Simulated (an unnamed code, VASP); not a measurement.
**ZrS2: VASP beside the unnamed code**

One calculation is typed for both programs; each brings its own data sets. How far apart do they land? The cell is taken from a series of runs on this material, whose earlier steps may have relaxed, scaled, displaced or heated it; both programs get it as it stands.

Main program and level: unnamed code; plane waves, with VASP 6.6.1 beside it; PBEsol.

**1. Set-up**

Symmetry: P-3m1, No. 164, trigonal system. The conventional cell has a = 3.628 Å, b = 3.628 Å, c = 5.887 Å, α = 90.00°, β = 90.00°, γ = 120.00°. Nearest to Zr lie 6 S at 2.55 Å. Nearest to S lie 3 Zr at 2.55 Å. Farther neighbours and most contacts between anions are not listed.

**2. The unnamed code: zone-centre phonons, PBEsol, pair 1**

The unnamed code runs on its default PAW (the set named soft_2) files.

Second derivatives magnify differences that forces hide, and they need a tight electronic threshold.

Input file input.yaml:

```yaml
crystal:
  lattice:
    - [3.6279425759, 0.0, 0.0]
    - [-1.8139712879, 3.1418904342, 0.0]
    - [0.0, 0.0, 5.8866989537]
  atoms:
    - { symbol: Zr, position: [0.0, 0.0, 0.0] }
    - { symbol: S, position: [0.6666666667, 0.3333333333, 0.7532235576] }
    - { symbol: S, position: [0.3333333333, 0.6666666667, 0.2467764424] }
kpoints:
  mp_grid: { grid: [9, 9, 4] }
hamiltonian:
  xc: pbesol
scf:
  occupations: { method: fixed }
output:
  eigenvalues: true
phonons:
  method: fd
  supercell: [1, 1, 1]
  amplitude: 0.01
```

Command:

```bash
$ dft run input.yaml --threads 4 --pin off --max-ram 14336MiB --backend cpu --events-out ev --progress --plain --runs-dir out
```

Numbers of over 12 decimals in the logs are rounded to 6 here.

Log:

```text
Engine: dft, aarch64-unknown-linux-gnu
Pseudopotentials: kind: paw
Pseudopotential: Zr, paw, valence charge 12, recommended cutoff 420 eV (normal), Zr.paw
Pseudopotential: S, paw, valence charge 6, recommended cutoff 420 eV (normal), S.paw
Functional definition: PBEsol
  exchange = pbesol_x
  correlation = pbesol_c
Crystal: 3 atoms, lattice volume = 67.100 Å³
Basis set: ecut = 420 eV, 1315 PW (Γ), exchange–correlation on 50×50×80 points (8 copies of the dense FFT grid, shifted against one another)
Bands: 16, of which v1, the nominal top of the filled ones, is band 12 counted from 1 (11 counted from 0)
Symmetry: 12 space group operations
k-points: 43 of 324
Non-local potential: Zr, projectors of the file, l = 0: 3, l = 1: 2, l = 2: 2, l = 3: 2
Non-local potential: S, projectors of the file, l = 0: 2, l = 1: 2, l = 2: 2
PAW form: soft (Blöchl's): semilocal exchange-correlation on the pseudo side does not see the compensation charge
PAW frozen core: Zr, regenerated for the run's functional, and the local potential with it (the file was generated under x = pbe(κ = 0.804, μ = 0.219515), c = pbe(β = 0.066725))
PAW frozen core: S, regenerated for the run's functional, and the local potential with it (the file was generated under x = pbe(κ = 0.804, μ = 0.219515), c = pbe(β = 0.066725))
PAW one-centre angular grid: Zr, 590 points (default); XC on 64 Gauss nodes
PAW one-centre angular grid: S, 110 points (default); XC on 64 Gauss nodes
Initial density: superposition of atomic densities (neutral atoms: chi_scale 0, normalization atom), corrected by the library's trained network
Initial wavefunctions: pseudopotential atomic-orbital guess
Functional: x = pbesol(κ = 0.804, μ = 0.123457), c = pbesol(β = 0.046)
SCF iter   1: F=—  HF=-5903.163036 eV  |F-HF|=—  |Δ(HF+E_count)|=         —  Δρ=5.41e-3  dr2=4.24e-2  ethr=1.77e-3  ⟨swp⟩=4.8  Hψ=3368  notcnv=0  defer=71
preconditioner: auto → Resta (q_TF=auto, 2.299 Å⁻¹)  ε∞=6.4  [insulator: Δε(μ)=0.724 eV  Ē_g=7.803 eV  n_scr=22 (ndim 8)  ℏωp=18.1 eV  f_vac=0.015  ε∞_Penn≈6.4]
SCF iter   2: F=—  HF=-5903.154808 eV  |F-HF|=—  |Δ(HF+E_count)|=   8.23e-3  Δρ=1.72e-3  dr2=1.96e-3  ethr=1.77e-4  ⟨swp⟩=1.9  Hψ=1097  notcnv=0  defer=82
SCF iter   3: F=—  HF=-5903.154655 eV  |F-HF|=—  |Δ(HF+E_count)|=   1.54e-4  Δρ=8.66e-4  dr2=5.16e-4  ethr=8.16e-6  ⟨swp⟩=3.0  Hψ=1077  notcnv=0  defer=83
SCF iter   4: F=—  HF=-5903.154672 eV  |F-HF|=—  |Δ(HF+E_count)|=   1.77e-5  Δρ=1.28e-4  dr2=1.10e-5  ethr=2.15e-6  ⟨swp⟩=2.3  Hψ=1127  notcnv=0  defer=83
SCF iter   5: F=—  HF=-5903.154719 eV  |F-HF|=—  |Δ(HF+E_count)|=   4.67e-5  Δρ=3.03e-5  dr2=8.87e-7  ethr=4.58e-8  ⟨swp⟩=2.2  Hψ=1031  notcnv=0
SCF iter   6: F=—  HF=-5903.154721 eV  |F-HF|=—  |Δ(HF+E_count)|=   2.31e-6  Δρ=6.88e-6  dr2=6.30e-8  ethr=3.69e-9  ⟨swp⟩=2.0  Hψ=993  notcnv=0
SCF iter   7: F=—  HF=-5903.154722 eV  |F-HF|=—  |Δ(HF+E_count)|=   6.98e-8  Δρ=1.39e-6  dr2=2.19e-9  ethr=2.63e-10  ⟨swp⟩=2.0  Hψ=973  notcnv=0
SCF iter   8: F=-5903.154722 eV  HF=-5903.154722 eV  |F-HF|=9.09e-11  |Δ(HF+E_count)|=   3.42e-9  Δρ=3.26e-7  dr2=1.22e-10  ethr=4.17e-12  ⟨swp⟩=5.3  Hψ=2971  notcnv=0
SCF 1 converged in 8 iterations: F = -5903.154722 eV  dr2 = 1.22e-10
  greatest PAW one-centre occupation: 0.996 electrons in one spin orbital (limit 2), on the Zr atom at site 0 (counted from 0), in its partial waves of l = 0
Symmetry: 2 space group operations
k-points: 95 of 324 (time reversal used)
Initial density: handed on by an earlier stage of this run
Initial wavefunctions: those handed on with the density
iter 1 solved again at ethr=1.11e-6 eV; its pass at ethr=3.10e-3 eV (dr2=2.65e-4 eV) is discarded
SCF iter   1: F=—  HF=-5903.154405 eV  |F-HF|=—  |Δ(HF+E_count)|=         —  Δρ=7.98e-4  dr2=2.66e-4  ethr=1.11e-6  ⟨swp⟩=2.0  Hψ=9514  notcnv=0  defer=173
preconditioner: auto → Resta (q_TF=auto, 2.299 Å⁻¹)  ε∞=6.3  [insulator: Δε(μ)=0.808 eV  Ē_g=7.868 eV  n_scr=22 (ndim 8)  ℏωp=18.1 eV  f_vac=0.014  ε∞_Penn≈6.3]
[...]
SCF 2 converged in 8 iterations: F = -5903.154365 eV  dr2 = 9.99e-12
[...]
preconditioner: auto → Resta (q_TF=auto, 2.299 Å⁻¹)  ε∞=6.3  [insulator: Δε(μ)=0.799 eV  Ē_g=7.863 eV  n_scr=22 (ndim 8)  ℏωp=18.1 eV  f_vac=0.013  ε∞_Penn≈6.3]
[...]
SCF iter   4: F=—  HF=-5903.154419 eV  |F-HF|=—  |Δ(HF+E_count)|=   6.32e-7  Δρ=1.33e-5  dr2=1.79e-7  ethr=9.37e-9  ⟨swp⟩=2.3  Hψ=2022  notcnv=0  defer=14
SCF iter   5: F=—  HF=-5903.154419 eV  |F-HF|=—  |Δ(HF+E_count)|=   1.12e-8  Δρ=5.28e-6  dr2=3.24e-8  ethr=7.45e-10  ⟨swp⟩=2.0  Hψ=2064  notcnv=0  defer=14
SCF iter   6: F=—  HF=-5903.154419 eV  |F-HF|=—  |Δ(HF+E_count)|=  2.82e-11  Δρ=1.48e-6  dr2=3.12e-9  ethr=1.35e-10  ⟨swp⟩=2.0  Hψ=2132  notcnv=0  defer=14
SCF iter   7: F=—  HF=-5903.154419 eV  |F-HF|=—  |Δ(HF+E_count)|=  9.47e-10  Δρ=3.39e-7  dr2=1.11e-10  ethr=1.30e-11  ⟨swp⟩=2.0  Hψ=2078  notcnv=0  defer=14
SCF iter   8: F=-5903.154419 eV  HF=-5903.154419 eV  |F-HF|=3.64e-12  |Δ(HF+E_count)|=  8.91e-11  Δρ=7.37e-8  dr2=4.51e-12  ethr=1.00e-12  ⟨swp⟩=4.1  Hψ=4949  notcnv=0
SCF 3 converged in 8 iterations: F = -5903.154419 eV  dr2 = 4.51e-12
iter 1 solved again at ethr=3.73e-10 eV; its pass at ethr=3.10e-3 eV (dr2=8.94e-8 eV) is discarded
SCF iter   1: F=—  HF=-5903.154378 eV  |F-HF|=—  |Δ(HF+E_count)|=         —  Δρ=1.08e-5  dr2=9.48e-8  ethr=3.73e-10  ⟨swp⟩=3.0  Hψ=8169  notcnv=0  defer=95
preconditioner: auto → Resta (q_TF=auto, 2.299 Å⁻¹)  ε∞=6.3  [insulator: Δε(μ)=0.809 eV  Ē_g=7.875 eV  n_scr=22 (ndim 8)  ℏωp=18.1 eV  f_vac=0.014  ε∞_Penn≈6.3]
SCF iter   2: F=—  HF=-5903.154409 eV  |F-HF|=—  |Δ(HF+E_count)|=   3.09e-5  Δρ=5.54e-6  dr2=1.88e-8  ethr=3.73e-10  ⟨swp⟩=2.9  Hψ=2543  notcnv=0  defer=95
SCF iter   3: F=—  HF=-5903.154409 eV  |F-HF|=—  |Δ(HF+E_count)|=   3.89e-9  Δρ=1.71e-6  dr2=2.26e-9  ethr=7.84e-11  ⟨swp⟩=2.2  Hψ=2340  notcnv=0  defer=95
SCF iter   4: F=-5903.154409 eV  HF=-5903.154409 eV  |F-HF|=2.36e-11  |Δ(HF+E_count)|=  2.16e-10  Δρ=3.74e-7  dr2=8.21e-11  ethr=1.00e-12  ⟨swp⟩=3.1  Hψ=6823  notcnv=0
SCF 4 converged in 4 iterations: F = -5903.154409 eV  dr2 = 8.21e-11
SCF converged after 8 iterations
Free energy (F): -5903.154722 eV
Harris-Foulkes:  -5903.154722 eV  (|F-HF|=9.09e-11)
Internal energy: -5903.154722 eV  (E = F + TS)
E sigma→0 (E₀):  -5903.154722 eV
Fermi energy:    7.191300 eV
--- Per-component energies (eV) ---
  E_band       = -162.235083
  E_kinetic    = 546.895119
  E_local      = -1300.509090  (includes V_loc(G=0)·N_el)
  E_nonlocal   = 136.704855
  E_hartree    = 455.722564
  E_xc         = -353.605651
  E_vxc        = -366.177655  (∫ρ·V_xc dr)
  E_paw        = -4067.742538  (= ΣΔE_a)
  E_vpaw       = -90.593596  (= ΣTr[D̂ρ^β])
  E_aug_tail   = 0.000025  (compensation charges beyond the density's cutoff)
  E_ewald      = -1320.909625
  E_core_change = 0.289619  (= ΣΔE_core)
  E_smearing   = -0.000000  (= −TS)
  E_closure    = 0.000000  (closes the sum)
  Σ components = -5903.154722   (vs F -5903.154722, Δ=0.00e0)
--- Forces (eV/Å), atoms counted from 1 ---
  atom   1  Zr     0.00000000     0.00000000     0.00000000
  atom   2  S     -0.00000000     0.00000000    -0.00007829
  atom   3  S      0.00000000    -0.00000000     0.00007829
  max |Σ_I F_I| component: 9.25e-18 eV/Å
--- Band table (eV; the first three rows and the last of 43) ---
  k-point 0: bands = [... 8 lower, 4.3547, 7.1164, 7.1164, 7.1702, 8.7120, 8.7120, 9.4331, 12.1224]
  k-point 1: bands = [... 8 lower, 4.3744, 6.2731, 7.0441, 7.0441, 8.6934, 8.6934, 9.7253, 12.3175]
  k-point 2: bands = [... 8 lower, 4.3947, 5.2715, 6.9738, 6.9738, 8.6744, 8.6744, 9.8647, 12.5279]
  k-point 42: bands = [... 8 lower, 4.0251, 5.0934, 5.3091, 5.3091, 9.5217, 10.0252, 10.0252, 12.8712]
--- Phonons: 3 displaced members + reference (amplitude 0.01 Å, Σ member SCF iterations 20) ---
  symmetry images taken by strict's conditions (phonons.symmetry_images: auto; settled by no image being taken that strict refuses)
  ASR residual: 1.599e-3 → 0.000e0 eV/Å²; symmetrization residual: 8.143e-4 eV/Å²
  largest component of a force at the reference: 7.8e-5 eV/Å
  ASR residual per site (eV/Å²): 1.60e-3 7.20e-4 7.20e-4
  Γ frequencies (cm⁻¹): 0.00 0.00 0.00 158.03 158.03 250.11 250.11 312.60 323.16
  density of states and harmonic sums: on the 20×20×11 q-mesh, interpolated from the force constants of a 1×1×1 supercell (no non-analytic term)
  largest difference from the sums on the solved wave vectors: F 5.26e-1 eV, S 7.84e-4 and C_V 2.58e-4 eV/K
  zero-point energy: 0.105677 eV/cell   skipped modes (ω ≤ 0): 18, of them read as no rigid motion or as one in doubt: 15 (6.818e-3 modes/cell left out, lowest 0.00 cm⁻¹)   left out of the sums: 8.33e-4 of the cell's modes: C_V's classical limit lies that fraction below 3 k_B per atom; for a crystal, a wire or a layer, F and S can be off by more, and a phonons.interpolated_qmesh denser along its periods is the remedy for the sampling
```

The job ended after 7.2 s (4 threads of Arm Neoverse V1, shared host; peak memory 0.47 GiB).

The column dr2 measures how far the density is from self-consistency, as an energy; F and HF (Harris–Foulkes) agree once it is small.

[end of part 1 of 3]

[Lines on the potential files, build, host, timing and source positions are cut from VASP's logs without a mark.]

[Logs are printed without paths, hosts, clocks, repeated set-up lines and the standing remarks that a program may print on its own settings, such as how far it seeks lower states.]

[Hosts, paths, dates, database ids (printed as entryN), source tags and the programs' standing remarks are cut or masked in the printed files.]

[VASP runs that did not converge can be left out without a line of their own.]
